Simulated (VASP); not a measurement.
# GaIr (Pm-3m) in VASP: notebook

Runs on GaIr. Level: PBEsol. Tasks: relaxation of cell and atoms.

Program: VASP 6.6.1. These are calculated values, not measurements. Logs are shortened: lines on timing, memory, paths and dates and some standing lists are left out, and cuts for length are marked.

### 1 The cell of the first run

The structure is cubic, space group Pm-3m (No. 221). The conventional cell has a = 3.020 Å, b = 3.020 Å, c = 3.020 Å, α = 90.00°, β = 90.00°, γ = 90.00°. Within 3.4 Å of Ga (site symmetry m-3m) lie 8 Ir at 2.62 Å and 6 Ga at 3.02 Å. Ir (site symmetry m-3m) has 8 Ga at 2.62 Å and 6 Ir at 3.02 Å within 3.4 Å.

### 2 Relaxation of cell and atoms, PBEsol, target pressure 2 GPa, at which the enthalpy is minimised

INCAR reads:

```
ALGO = Normal
EDIFF = 1E-6
EDIFFG = -0.002
ENCUT = 600
GGA = PS
IBRION = 2
ISIF = 3
ISMEAR = -1
LASPH = True
LCHARG = False
LREAL = False
LWAVE = False
NELM = 80
NSW = 100
PREC = Accurate
PSTRESS = 20.0
SIGMA = 0.1
```

KPOINTS reads:

```
k-points
0
Gamma
  16 16 16
```

POSCAR reads:

```
GaIr
1.0
    3.0199833308      0.0000000000      0.0000000000
    0.0000000000      3.0199833308      0.0000000000
    0.0000000000      0.0000000000      3.0199833308
Ga Ir
1 1
Direct
    0.0000000000      0.0000000000      0.0000000000
    0.5000000000      0.5000000000      0.5000000000
```

Potentials or basis: VASP PAW PBE potentials, release 64 (Ga_d, Ir).

Command:

```console
$ cat potpaw_PBE.64/Ga_d/POTCAR potpaw_PBE.64/Ir/POTCAR > POTCAR
$ mpirun -np 1 vasp_std > vasp.out
```

OUTCAR:

```text
EDIFF = 1E-6
   EDIFFG = -0.002
   ENCUT = 600
   GGA = PS
   IBRION = 2
   ISIF = 3
   ISMEAR = -1
   LASPH = True
   LREAL = False
   NELM = 80
   NSW = 100
   PREC = Accurate
   PSTRESS = 20.0

 ion  position               nearest neighbor table
   1  0.000  0.000  0.000-   2 2.62   2 2.62   2 2.62   2 2.62   2 2.62   2 2.62   2 2.62   2 2.62

   2  0.500  0.500  0.500-   1 2.62   1 2.62   1 2.62   1 2.62   1 2.62   1 2.62   1 2.62   1 2.62

  LATTYP: Found a simple cubic cell.
 ALAT       =     3.0199833308

  Lattice vectors:

 A1 = (   3.0199833308,   0.0000000000,   0.0000000000)
 A2 = (   0.0000000000,   3.0199833308,   0.0000000000)
 A3 = (   0.0000000000,   0.0000000000,   3.0199833308)

Analysis of symmetry for initial positions (statically):
=====================================================================
 Subroutine PRICEL returns:
 Original cell was already a primitive cell.

 Routine SETGRP: Setting up the symmetry group for a
 simple cubic supercell.

 Subroutine GETGRP returns: Found 48 space group operations
 (whereof 48 operations were pure point group operations)
 out of a pool of 48 trial point group operations.

The static configuration has the point symmetry O_h .

Analysis of symmetry for dynamics (positions and initial velocities):
=====================================================================
 Subroutine PRICEL returns:
 Original cell was already a primitive cell.

 Routine SETGRP: Setting up the symmetry group for a
 simple cubic supercell.

 Subroutine GETGRP returns: Found 48 space group operations
 (whereof 48 operations were pure point group operations)
 out of a pool of 48 trial point group operations.

The dynamic configuration has the point symmetry O_h .

 Subroutine INISYM returns: Found 48 space group operations
 (whereof 48 operations are pure point group operations),
 and found     1 'primitive' translations

----------------------------------------------------------------------------------------

                                     Primitive cell

  volume of cell :      27.5432

  direct lattice vectors                    reciprocal lattice vectors
     3.019983331  0.000000000  0.000000000     0.331127656  0.000000000  0.000000000
     0.000000000  3.019983331  0.000000000     0.000000000  0.331127656  0.000000000
     0.000000000  0.000000000  3.019983331     0.000000000  0.000000000  0.331127656

  length of vectors
     3.019983331  3.019983331  3.019983331     0.331127656  0.331127656  0.331127656

  position of ions in fractional coordinates (direct lattice)
     0.000000000  0.000000000  0.000000000
     0.500000000  0.500000000  0.500000000

  ion indices of the primitive-cell ions
   primitive index   ion index
                 1           1
                 2           2

----------------------------------------------------------------------------------------

 KPOINTS: k-points

Automatic generation of k-mesh.
 Grid dimensions read from file:
 generate k-points for:   16   16   16

 Generating k-lattice:

  Cartesian coordinates                     Fractional coordinates (reciprocal lattice)
     0.020695478  0.000000000  0.000000000     0.062500000  0.000000000  0.000000000
     0.000000000  0.020695478  0.000000000     0.000000000  0.062500000  0.000000000
     0.000000000  0.000000000  0.020695478     0.000000000  0.000000000  0.062500000

  Length of vectors
     0.020695478  0.020695478  0.020695478

  Shift w.r.t. Gamma in fractional coordinates (k-lattice)
     0.000000000  0.000000000  0.000000000

 Subroutine IBZKPT returns following result:
 ===========================================

 Found    165 irreducible k-points:

 Following reciprocal coordinates:
            Coordinates               Weight
  0.000000  0.000000  0.000000      1.000000
  0.062500  0.000000  0.000000      6.000000
  0.125000  0.000000  0.000000      6.000000
  0.187500  0.000000  0.000000      6.000000
  0.250000  0.000000  0.000000      6.000000
  0.312500  0.000000  0.000000      6.000000
[... 16 lines left out ...]
  0.437500  0.125000  0.000000     24.000000
  0.500000  0.125000  0.000000     12.000000
 [... further k-points ...]
   k-points           NKPTS =    165   k-points in BZ     NKDIM =    165   number of bands    NBANDS=     15
   number of dos      NEDOS =    301   number of ions     NIONS =      2
   total plane-waves  NPLWV =  13824
   dimension x,y,z NGX =    24 NGY =   24 NGZ =   24
   dimension x,y,z NGXF=    48 NGYF=   48 NGZF=   48
   ions per type =               1   1
   NGX,Y,Z   is equivalent  to a cutoff of  13.21, 13.21, 13.21 a.u.
   NGXF,Y,Z  is equivalent  to a cutoff of  26.42, 26.42, 26.42 a.u.
 SYSTEM =  unknown system
   PREC   = accura    normal or accurate (medium, high low for compatibility)
   ISTART =      0    job   : 0-new  1-cont  2-samecut
   ICHARG =      2    charge: 1-file 2-atom 10-const
   ISPIN  =      1    spin polarized calculation?
   LNONCOLLINEAR =      F non collinear calculations
   LSORBIT =      F    spin-orbit coupling
   LASPH  =      T    aspherical Exc in radial PAW
   ENCUT  =  600.0 eV  44.10 Ry    6.64 a.u.   6.03  6.03  6.03*2*pi/ulx,y,z
   NELM   =     80;   NELMIN=  2; NELMDL= -5     # of ELM steps
   EDIFF  = 0.1E-05   stopping-criterion for ELM
   LREAL  =      F    real-space projection
   EDIFFG = -.2E-02   stopping-criterion for IOM
   NSW    =    100    number of steps for IOM
   IBRION =      2    ionic relax: 0-MD 1-quasi-New 2-CG
   NFREE  =      1    steps in history (QN), initial steepest desc. (CG)
   ISIF   =      3    stress and relaxation
   ISYM   =      2    0-nonsym 1-usesym 2-fastsym
   POTIM  = 0.5000    time-step for ionic-motion
   TEBEG  =    0.0;   TEEND  =   0.0 temperature during run
   PSTRESS=   20.0 pullay stress
   NELECT =      22.0000    total number of electrons
   NUPDOWN=      -1.0000    fix difference up-down
   EMIN   =  10.00;   EMAX   =-10.00  energy-range for DOS
   EFERMI =   0.00;   METHOD = LEGACY
   ISMEAR =    -1;   SIGMA  =   0.10  broadening in eV -4-tet -1-fermi 0-gaus
   EFERMI_NEDOS =   21; number of points for ismear=-14 and -15
   IALGO  =     38    algorithm
   IMIX   =      4    mixing-type and parameters
     AMIX     =   0.40;   BMIX     =  1.00
     AMIX_MAG =   1.60;   BMIX_MAG =  1.00
  volume/ion in A,a.u.               =      13.77        92.94
  Fermi-wavevector in a.u.,A,eV,Ry     =   1.518954  2.870406 31.391635  2.307220
  Thomas-Fermi vector in A             =   2.628005
   LORBIT       =      0    0 simple, 1 ext, 2 COOP (PROOUT), +10 PAW based schemes
   GGA     = PS    functional components
   LHFCALC =     F    Hartree Fock is set to
   AEXX    =    0.0000 exact exchange contribution
   IVDW    =     0    specifies the selected vdW correction
   LEPSILON=     F    determine dielectric tensor
   LRPA    =     F    only Hartree local field effects (RPA)
 conjugate gradient relaxation of ions
 non-spin polarized calculation
  energy-cutoff  :      600.00
  volume of cell :       27.54
 maximum number of plane-waves:       938
   NGX = 13   NGY = 13   NGZ = 13

--------------------------------------- Ionic step        1  -------------------------------------------

 number of electron      22.0000018 magnetization

 Free energy of the ion-electron system (eV)
  ---------------------------------------------------
  ext. energy  EPLUGINS =         0.00000000
  ---------------------------------------------------
  free energy    TOTEN  =       -14.00030035 eV

  energy without entropy =      -13.97695550  energy(sigma->0) =      -13.98862793

------------------------ aborting loop because EDIFF is reached ----------------------------------------

  FORCE on cell =-STRESS in cart. coord.  units (eV):
  Direction    XX          YY          ZZ          XY          YZ          ZX
  --------------------------------------------------------------------------------------
  -------------------------------------------------------------------------------------
  Total        0.1004899      0.1004899      0.1004899     -0.0000000     -0.0000000      0.0000000
  in kB        5.8454697      5.8454697      5.8454697     -0.0000000     -0.0000000      0.0000000
  external PRESSURE =     -14.1545303 kB  Pullay stress =      20.0000000 kB

 VOLUME and BASIS-vectors are now :
 -----------------------------------------------------------------------------
  energy-cutoff  :      600.00
  volume of cell :       27.54
      direct lattice vectors                 reciprocal lattice vectors
     3.019983331  0.000000000  0.000000000     0.331127656  0.000000000  0.000000000
     0.000000000  3.019983331  0.000000000     0.000000000  0.331127656  0.000000000
     0.000000000  0.000000000  3.019983331     0.000000000  0.000000000  0.331127656
[... 8 lines left out ...]
  FREE ENERGIE OF THE ION-ELECTRON SYSTEM (eV)
  ---------------------------------------------------
  free  energy   TOTEN  =       -14.0003003549 eV

  energy  without entropy=      -13.9769555040  energy(sigma->0) =      -13.98862793

  enthalpy is  TOTEN    =       -13.6564788391 eV   P V=        0.3438215159

--------------------------------------- Ionic step        2  -------------------------------------------

 number of electron      22.0000006 magnetization

 E-fermi :  10.0495     XC(G=0): -13.6668

 val. band max:       10.0274571184   @ k =   0.4375   0.4375   0.0000
 cond. band min:      10.0531239469   @ k =   0.5000   0.5000   0.3125
 fundamental gap:      0.0256668285
 Fermi energy:        10.0495184959

 k-point     1 :       0.0000    0.0000    0.0000
  band No.  band energies     occupation
      1      -5.5544      2.00000
      2      -5.5544      2.00000
      3      -5.2832      2.00000
      4      -5.2832      2.00000
      5      -5.2832      2.00000
      6      -3.0530      2.00000
      7       4.7593      2.00000
      8       4.7593      2.00000
      9       8.5742      2.00000
     10       8.5742      2.00000
     11       8.5742      2.00000
     12      13.8645      0.00000
     13      13.8645      0.00000
     14      13.8645      0.00000
     15      19.5178      0.00000
[... 519 lines left out ...]
  FREE ENERGIE OF THE ION-ELECTRON SYSTEM (eV)
  ---------------------------------------------------
  free  energy   TOTEN  =       -13.9988300758 eV

  energy  without entropy=      -13.9756344677  energy(sigma->0) =      -13.98723227

  enthalpy is  TOTEN    =       -13.6571951920 eV   P V=        0.3416348838

--------------------------------------- Ionic step        5  -------------------------------------------

 number of electron      22.0000014 magnetization

 Free energy of the ion-electron system (eV)
  ---------------------------------------------------
  ext. energy  EPLUGINS =         0.00000000
  ---------------------------------------------------
  free energy    TOTEN  =       -13.99891650 eV

  energy without entropy =      -13.97571556  energy(sigma->0) =      -13.98731603

 E-fermi :   9.8617     XC(G=0): -13.5988

 val. band max:        9.8481652794   @ k =   0.5000   0.5000   0.3125
 cond. band min:       9.8624547223   @ k =   0.4375   0.3750   0.3750
 fundamental gap:      0.0142894429
 Fermi energy:         9.8617097871

 k-point     1 :       0.0000    0.0000    0.0000
  band No.  band energies     occupation
      1      -5.6925      2.00000
      2      -5.6925      2.00000
      3      -5.4315      2.00000
      4      -5.4315      2.00000
      5      -5.4315      2.00000
      6      -3.1046      2.00000
      7       4.6646      2.00000
      8       4.6646      2.00000
      9       8.4135      2.00000
     10       8.4135      2.00000
     11       8.4135      2.00000
     12      13.6761      0.00000
     13      13.6761      0.00000
     14      13.6761      0.00000
     15      19.1774      0.00000
[... 436 lines left out ...]
 POSITION                                       TOTAL-FORCE (eV/Angst)
 -----------------------------------------------------------------------------------
      0.00000      0.00000      0.00000         0.000000      0.000000      0.000000
      1.50690      1.50690      1.50690        -0.000000     -0.000000      0.000000
 -----------------------------------------------------------------------------------
    total drift:                                0.000000      0.000000     -0.000000

  FREE ENERGIE OF THE ION-ELECTRON SYSTEM (eV)
  ---------------------------------------------------
  free  energy   TOTEN  =       -13.9989164960 eV

  energy  without entropy=      -13.9757155645  energy(sigma->0) =      -13.98731603

  enthalpy is  TOTEN    =       -13.6572001715 eV   P V=        0.3417163245

 reached required accuracy - stopping structural energy minimisation
```

Wall time 97 s (1 thread of Intel Xeon Platinum 8259CL at 2.50GHz (Skylake/Cascade Lake), shared host); peak memory 0.23 GiB.

Results:

```yaml
Free_energy: -13.9989 eV
Relaxed_volume: 13.69 Å³/atom
Relaxed_cell: a = 3.014 Å, b = 3.014 Å, c = 3.014 Å, α = 90.00°, β = 90.00°, γ = 90.00°
Space_group_after_relaxing_to_0.1_Å: Pm-3m (No. 221)
Energy_change_on_relaxing_the_run_minimises_the_enthalpy: +0.7 meV/atom
Ionic_steps: 5
Pressure_after_relaxing: 2.0 GPa
Band_gap_on_the_k_mesh: zero (bands 11 and 12 overlap by 0.76 eV)
```

Step by step:
| step | energy change (eV) | largest force (eV/Å) | pressure (GPa) | volume (Å³) |
| --- | --- | --- | --- | --- |
| 1 | 0.0000 | 0.0000 | 0.58 | 27.54 |
| 2 | 0.0084 | 0.0000 | 5.12 | 27.06 |
| 3 | 0.0013 | 0.0000 | 1.83 | 27.38 |
| 4 | 0.0015 | 0.0000 | 2.11 | 27.37 |
| 5 | 0.0014 | 0.0000 | 2.01 | 27.37 |

Final structure:
```
Ga Ir
1.0
     3.01381    0.00000    0.00000
     0.00000    3.01381    0.00000
     0.00000    0.00000    3.01381
Ga Ir
1 1
Direct
  0.00000 0.00000 0.00000
  0.50000 0.50000 0.50000
```

Levels at points of the mesh, in eV from the Fermi level:
```csv
k point,band 8,band 9,band 10,band 11,band 12,band 13,band 14,band 15
"(0.00, 0.00, 0.00)",-5.20,-1.45,-1.45,-1.45,3.81,3.81,3.81,9.32
"(0.50, 0.00, 0.00)",-4.86,-3.65,-3.65,-1.40,0.26,8.74,10.97,10.97
"(0.50, 0.50, 0.00)",-3.48,-3.48,-2.63,-2.63,-0.17,2.86,3.53,8.36
"(0.50, 0.50, 0.50)",-6.72,-1.68,-0.07,-0.07,3.47,3.47,3.47,6.31
```

Caveat: the cell is relaxed towards a set pressure, so the run minimises the enthalpy, not the energy; the PAW data sets were made with another functional, which shifts forces and pressure a little; spin-orbit coupling is left out, which moves the levels of the heavy elements.

(Continued in part 2 of 2.)
